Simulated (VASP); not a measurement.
# K3Cd (I4/mmm) in VASP: single point with r2SCAN

Aim: the single point of K3Cd with r2SCAN.

All numbers are computed with VASP 6.6.1; they aren't measurements. Logs are shortened: lines on timing, memory, paths and dates and some standing lists are left out, and cuts for length are marked.

## (1) The cell of the first run

It takes space group I4/mmm (No. 139, tetragonal). Conventional cell: a = 6.446 Å, b = 6.446 Å, c = 9.477 Å, α = 90.00°, β = 90.00°, γ = 90.00°. K (site symmetry -4m2) has 10 K at 4.00 to 4.74 Å and 4 Cd at 4.00 Å within 5.3 Å. Within 5.3 Å of K (site symmetry 4/mmm) lie 8 K at 4.00 Å and 6 Cd at 4.56 to 4.74 Å. Within 5.3 Å of Cd (site symmetry 4/mmm) lie 14 K at 4.00 to 4.74 Å.

## (2) Single point, r2SCAN

POSCAR reads:

```
K3Cd
1.0
   -3.2230350000      3.2230350000      4.7384215000
    3.2230350000     -3.2230350000      4.7384215000
    3.2230350000      3.2230350000     -4.7384215000
K Cd
3 1
Direct
    0.7500000000      0.2500000000      0.5000000000
    0.2500000000      0.7500000000      0.5000000000
    0.5000000000      0.5000000000      0.0000000000
    0.0000000000      0.0000000000      0.0000000000
```

INCAR.step1 reads:

```
PREC     = Accurate       # precision mode
ENCUT    = 550            # plane-wave cutoff, eV
ISMEAR   = 1              # smearing method
SIGMA    = 0.15           # smearing width, eV
LREAL    = False          # projectors in reciprocal space
LASPH    = True           # aspherical terms in the spheres
NELM     = 120            # most SCF steps
NBANDS   = 28             # bands
GGA      = PE             # functional
ALGO     = Normal         # electronic algorithm
EDIFF    = 1E-5           # SCF threshold, eV
LWAVE    = True           # write WAVECAR
LCHARG   = False          # write CHGCAR
GGA_COMPAT= False
```

INCAR.step2 reads:

```
PREC     = Accurate       # precision mode
ENCUT    = 550            # plane-wave cutoff, eV
EDIFF    = 1E-6           # SCF threshold, eV
ISMEAR   = 1              # smearing method
SIGMA    = 0.15           # smearing width, eV
LREAL    = False          # projectors in reciprocal space
LASPH    = True           # aspherical terms in the spheres
NELM     = 120            # most SCF steps
ALGO     = Normal         # electronic algorithm
ISIF     = 2              # what is computed and relaxed
LWAVE    = False          # write WAVECAR
LCHARG   = False          # write CHGCAR
METAGGA  = R2SCAN         # meta-GGA
LMIXTAU  = True         
NBANDS   = 28             # bands
ISTART   = 1            
GGA_COMPAT= False
```

KPOINTS reads:

```
Automatic mesh
0
Gamma
  5 5 5
```

Potentials or basis: VASP PAW PBE potentials, release 64 (K_sv, Cd).

The run is started by

```sh
cat potpaw_PBE.64/K_sv/POTCAR potpaw_PBE.64/Cd/POTCAR > POTCAR
cp INCAR.step1 INCAR
mpirun -np 1 vasp_std > vasp.out
cp INCAR.step2 INCAR
mpirun -np 1 vasp_std > vasp.out
```

OUTCAR:

```text
PREC = Accurate
   ENCUT = 550
   EDIFF = 1E-6
   ISMEAR = 1
   LREAL = False
   LASPH = True
   NELM = 120
   ISIF = 2
   METAGGA = R2SCAN
   ISTART = 1

 ion  position               nearest neighbor table
   1  0.750  0.250  0.500-
   2  0.250  0.750  0.500-
   3  0.500  0.500  0.000-
   4  0.000  0.000  0.000-

  LATTYP: Found a body centered tetragonal cell.
 ALAT       =     6.4460700000
 C/A-ratio  =     1.4701737648

  Lattice vectors:

 A1 = (  -3.2230350000,   3.2230350000,   4.7384215000)
 A2 = (   3.2230350000,  -3.2230350000,   4.7384215000)
 A3 = (   3.2230350000,   3.2230350000,  -4.7384215000)

Analysis of symmetry for initial positions (statically):
=====================================================================
 Subroutine PRICEL returns:
 Original cell was already a primitive cell.

 Routine SETGRP: Setting up the symmetry group for a
 body centered tetragonal supercell.

 Subroutine GETGRP returns: Found 16 space group operations
 (whereof 16 operations were pure point group operations)
 out of a pool of 16 trial point group operations.

The static configuration has the point symmetry D_4h.

Analysis of symmetry for dynamics (positions and initial velocities):
=====================================================================
 Subroutine PRICEL returns:
 Original cell was already a primitive cell.

 Routine SETGRP: Setting up the symmetry group for a
 body centered tetragonal supercell.

 Subroutine GETGRP returns: Found 16 space group operations
 (whereof 16 operations were pure point group operations)
 out of a pool of 16 trial point group operations.

The dynamic configuration has the point symmetry D_4h.

 Subroutine INISYM returns: Found 16 space group operations
 (whereof 16 operations are pure point group operations),
 and found     1 'primitive' translations

----------------------------------------------------------------------------------------

                                     Primitive cell

  volume of cell :     196.8900

  direct lattice vectors                    reciprocal lattice vectors
    -3.223035000  3.223035000  4.738421500     0.000000000  0.155133283  0.105520372
     3.223035000 -3.223035000  4.738421500     0.155133283  0.000000000  0.105520372
     3.223035000  3.223035000 -4.738421500     0.155133283  0.155133283  0.000000000

  length of vectors
     6.574842016  6.574842016  6.574842016     0.187618987  0.187618987  0.219391592

  position of ions in fractional coordinates (direct lattice)
     0.750000000  0.250000000  0.500000000
     0.250000000  0.750000000  0.500000000
     0.500000000  0.500000000  0.000000000
     0.000000000  0.000000000  0.000000000

  ion indices of the primitive-cell ions
   primitive index   ion index
                 1           1
                 2           2
                 3           3
                 4           4

----------------------------------------------------------------------------------------

 KPOINTS: Automatic mesh

Automatic generation of k-mesh.
 Grid dimensions read from file:
 generate k-points for:    5    5    5

 Generating k-lattice:

  Cartesian coordinates                     Fractional coordinates (reciprocal lattice)
     0.000000000  0.031026657  0.021104074     0.200000000  0.000000000  0.000000000
     0.031026657  0.000000000  0.021104074     0.000000000  0.200000000  0.000000000
     0.031026657  0.031026657  0.000000000     0.000000000  0.000000000  0.200000000

  Length of vectors
     0.037523797  0.037523797  0.043878318

  Shift w.r.t. Gamma in fractional coordinates (k-lattice)
     0.000000000  0.000000000  0.000000000

 Subroutine IBZKPT returns following result:
 ===========================================

 Found     18 irreducible k-points:

 Following reciprocal coordinates:
            Coordinates               Weight
  0.000000  0.000000  0.000000      1.000000
  0.200000  0.000000  0.000000      8.000000
  0.400000  0.000000  0.000000      8.000000
  0.200000  0.200000  0.000000      8.000000
  0.400000  0.200000  0.000000     16.000000
 -0.400000  0.200000  0.000000     16.000000
[... 10 lines left out ...]
 -0.400000  0.400000  0.400000      4.000000
 -0.400000 -0.400000  0.400000      2.000000
   k-points           NKPTS =     18   k-points in BZ     NKDIM =     18   number of bands    NBANDS=     28
   number of dos      NEDOS =    301   number of ions     NIONS =      4
   total plane-waves  NPLWV = 125000
   dimension x,y,z NGX =    50 NGY =   50 NGZ =   50
   dimension x,y,z NGXF=   100 NGYF=  100 NGZF=  100
   ions per type =               3   1
   NGX,Y,Z   is equivalent  to a cutoff of  12.64, 12.64, 12.64 a.u.
   NGXF,Y,Z  is equivalent  to a cutoff of  25.29, 25.29, 25.29 a.u.
 SYSTEM =  unknown system
   PREC   = accura    normal or accurate (medium, high low for compatibility)
   ISTART =      1    job   : 0-new  1-cont  2-samecut
   ICHARG =      0    charge: 1-file 2-atom 10-const
   ISPIN  =      1    spin polarized calculation?
   LNONCOLLINEAR =      F non collinear calculations
   LSORBIT =      F    spin-orbit coupling
   LASPH  =      T    aspherical Exc in radial PAW
   ENCUT  =  550.0 eV  40.42 Ry    6.36 a.u.  12.57 12.57 12.57*2*pi/ulx,y,z
   NELM   =    120;   NELMIN=  2; NELMDL=  0     # of ELM steps
   EDIFF  = 0.1E-05   stopping-criterion for ELM
   LREAL  =      F    real-space projection
   EDIFFG = 0.1E-04   stopping-criterion for IOM
   NSW    =      0    number of steps for IOM
   IBRION =     -1    ionic relax: 0-MD 1-quasi-New 2-CG
   NFREE  =      0    steps in history (QN), initial steepest desc. (CG)
   ISIF   =      2    stress and relaxation
   ISYM   =      2    0-nonsym 1-usesym 2-fastsym
   POTIM  = 0.5000    time-step for ionic-motion
   TEBEG  =    0.0;   TEEND  =   0.0 temperature during run
   PSTRESS=    0.0 pullay stress
   NELECT =      39.0000    total number of electrons
   NUPDOWN=      -1.0000    fix difference up-down
   EMIN   =  10.00;   EMAX   =-10.00  energy-range for DOS
   EFERMI =   0.00;   METHOD = LEGACY
   ISMEAR =     1;   SIGMA  =   0.15  broadening in eV -4-tet -1-fermi 0-gaus
   EFERMI_NEDOS =   21; number of points for ismear=-14 and -15
   IALGO  =     38    algorithm
   IMIX   =      4    mixing-type and parameters
     AMIX     =   0.40;   BMIX     =  1.00
     AMIX_MAG =   1.60;   BMIX_MAG =  1.00
  volume/ion in A,a.u.               =      49.22       332.17
  Fermi-wavevector in a.u.,A,eV,Ry     =   0.954308  1.803380 12.390871  0.910703
  Thomas-Fermi vector in A             =   2.083042
   LORBIT       =      0    0 simple, 1 ext, 2 COOP (PROOUT), +10 PAW based schemes
   METAGGA = R2SCAN    functional components
   LHFCALC =     F    Hartree Fock is set to
   AEXX    =    0.0000 exact exchange contribution
   IVDW    =     0    specifies the selected vdW correction
   LEPSILON=     F    determine dielectric tensor
   LRPA    =     F    only Hartree local field effects (RPA)
 non-spin polarized calculation
 Methfessel and Paxton  Order N= 1 SIGMA  =   0.15
  energy-cutoff  :      550.00
  volume of cell :      196.89
 maximum number of plane-waves:      5803
 NGX is ok and might be reduce to    50
   NGX = 25   NGY = 25   NGZ = 25

 number of electron      39.0000000 magnetization

 Free energy of the ion-electron system (eV)
  ---------------------------------------------------
  ext. energy  EPLUGINS =         0.00000000
  ---------------------------------------------------
  free energy    TOTEN  =       -37.89768294 eV

  energy without entropy =      -37.90006719  energy(sigma->0) =      -37.89847769

 E-fermi :   0.6143     XC(G=0):  -7.1457

 val. band max:        0.5205783766   @ k =   0.4000   0.2000   0.0000
 cond. band min:       0.6324968209   @ k =  -0.4000  -0.4000   0.2000
 fundamental gap:      0.1119184443
 Fermi energy:         0.6142708570

 k-point     1 :       0.0000    0.0000    0.0000
  band No.  band energies     occupation
      1     -33.2556      2.00000
      2     -32.7694      2.00000
      3     -32.7645      2.00000
      4     -15.9897      2.00000
      5     -15.9741      2.00000
      6     -15.9741      2.00000
[... 20 lines left out ...]
     27       3.2140     -0.00000
     28       4.8418      0.00000

 k-point     2 :       0.2000    0.0000    0.0000
  band No.  band energies     occupation
      1     -33.2555      2.00000
      2     -32.7690      2.00000
      3     -32.7650      2.00000
      4     -15.9906      2.00000
      5     -15.9754      2.00000
      6     -15.9751      2.00000
[... 20 lines left out ...]
     27       3.5476     -0.00000
     28       4.4807      0.00000

 k-point     3 :       0.4000    0.0000    0.0000
  band No.  band energies     occupation
      1     -33.2553      2.00000
      2     -32.7679      2.00000
      3     -32.7663      2.00000
      4     -15.9919      2.00000
      5     -15.9774      2.00000
      6     -15.9765      2.00000
[... 20 lines left out ...]
     27       3.8691      0.00000
     28       5.1988      0.00000

 k-point     4 :       0.2000    0.2000    0.0000
  band No.  band energies     occupation
      1     -33.2554      2.00000
      2     -32.7685      2.00000
      3     -32.7657      2.00000
      4     -15.9912      2.00000
      5     -15.9774      2.00000
      6     -15.9761      2.00000
[... 20 lines left out ...]
     27       4.2076      0.00000
     28       4.5239      0.00000

 k-point     5 :       0.4000    0.2000    0.0000
  band No.  band energies     occupation
      1     -33.2553      2.00000
      2     -32.7674      2.00000
      3     -32.7668      2.00000
      4     -15.9933      2.00000
      5     -15.9786      2.00000
      6     -15.9760      2.00000
[... 20 lines left out ...]
     27       4.2523      0.00000
     28       4.4926      0.00000

 k-point     6 :      -0.4000    0.2000    0.0000
  band No.  band energies     occupation
      1     -33.2553      2.00000
      2     -32.7681      2.00000
      3     -32.7662      2.00000
      4     -15.9941      2.00000
      5     -15.9794      2.00000
      6     -15.9732      2.00000
[... 277 lines left out ...]
      5     -15.9791      2.00000
      6     -15.9788      2.00000
[... 20 lines left out ...]
     27       4.1948      0.00000
     28       4.8699      0.00000

 k-point    16 :      -0.2000   -0.2000    0.2000
  band No.  band energies     occupation
      1     -33.2555      2.00000
      2     -32.7691      2.00000
      3     -32.7650      2.00000
      4     -15.9878      2.00000
      5     -15.9770      2.00000
      6     -15.9770      2.00000
[... 20 lines left out ...]
     27       3.6239      0.00000
     28       5.0392      0.00000

 k-point    17 :      -0.4000    0.4000    0.4000
  band No.  band energies     occupation
      1     -33.2552      2.00000
      2     -32.7682      2.00000
      3     -32.7661      2.00000
      4     -15.9861      2.00000
      5     -15.9815      2.00000
      6     -15.9812      2.00000
[... 20 lines left out ...]
     27       4.4447      0.00000
     28       4.7395      0.00000

 k-point    18 :      -0.4000   -0.4000    0.4000
  band No.  band energies     occupation
      1     -33.2553      2.00000
      2     -32.7687      2.00000
      3     -32.7656      2.00000
      4     -15.9844      2.00000
      5     -15.9817      2.00000
      6     -15.9817      2.00000
[... 20 lines left out ...]
     27       4.6655      0.00000
     28       4.9264      0.00000

------------------------ aborting loop because EDIFF is reached ----------------------------------------

  FORCE on cell =-STRESS in cart. coord.  units (eV):
  Direction    XX          YY          ZZ          XY          YZ          ZX
  --------------------------------------------------------------------------------------
  -------------------------------------------------------------------------------------
  Total        0.0146908      0.0146908     -0.0431646      0.0000000      0.0000000      0.0000000
  in kB        0.1195453      0.1195453     -0.3512482      0.0000000      0.0000000      0.0000000
  external PRESSURE =      -0.0373859 kB  Pullay stress =       0.0000000 kB

 VOLUME and BASIS-vectors are now :
 -----------------------------------------------------------------------------
  energy-cutoff  :      550.00
  volume of cell :      196.89
      direct lattice vectors                 reciprocal lattice vectors
    -3.223035000  3.223035000  4.738421500     0.000000000  0.155133283  0.105520372
     3.223035000 -3.223035000  4.738421500     0.155133283  0.000000000  0.105520372
     3.223035000  3.223035000 -4.738421500     0.155133283  0.155133283  0.000000000

 POSITION                                       TOTAL-FORCE (eV/Angst)
 -----------------------------------------------------------------------------------
     -0.00000      3.22304      2.36921        -0.000000     -0.000000      0.000000
      3.22304     -0.00000      2.36921         0.000000      0.000000     -0.000000
      0.00000      0.00000      4.73842        -0.000000      0.000000     -0.000000
      0.00000      0.00000      0.00000        -0.000000      0.000000     -0.000000
 -----------------------------------------------------------------------------------
    total drift:                               -0.000000      0.000000     -0.000000

  FREE ENERGIE OF THE ION-ELECTRON SYSTEM (eV)
  ---------------------------------------------------
  free  energy   TOTEN  =       -37.8976829403 eV

  energy  without entropy=      -37.9000671922  energy(sigma->0) =      -37.89847769
```

Run time: 10 min. Hardware: 1 thread of Intel Xeon Platinum 8488C (Sapphire Rapids), shared host; peak memory 0.42 GiB.

What came out:

- Free energy: -37.8977 eV
- Pressure: 0.0 GPa
- Band gap on the k mesh: zero (an odd number of electrons rules out a gap without spin polarisation)

Levels at points of the mesh, in eV from the Fermi level:
```csv
k point,band 17,band 18,band 19,band 20,band 21,band 22
"(0.00, 0.00, 0.00)",-8.96,-4.18,0.79,0.82,0.82,1.18
```

Caveat: the PAW data sets were made with another functional, which shifts forces and pressure a little.

The gap in the log of VASP goes by the Fermi energy; the results here count the filled bands.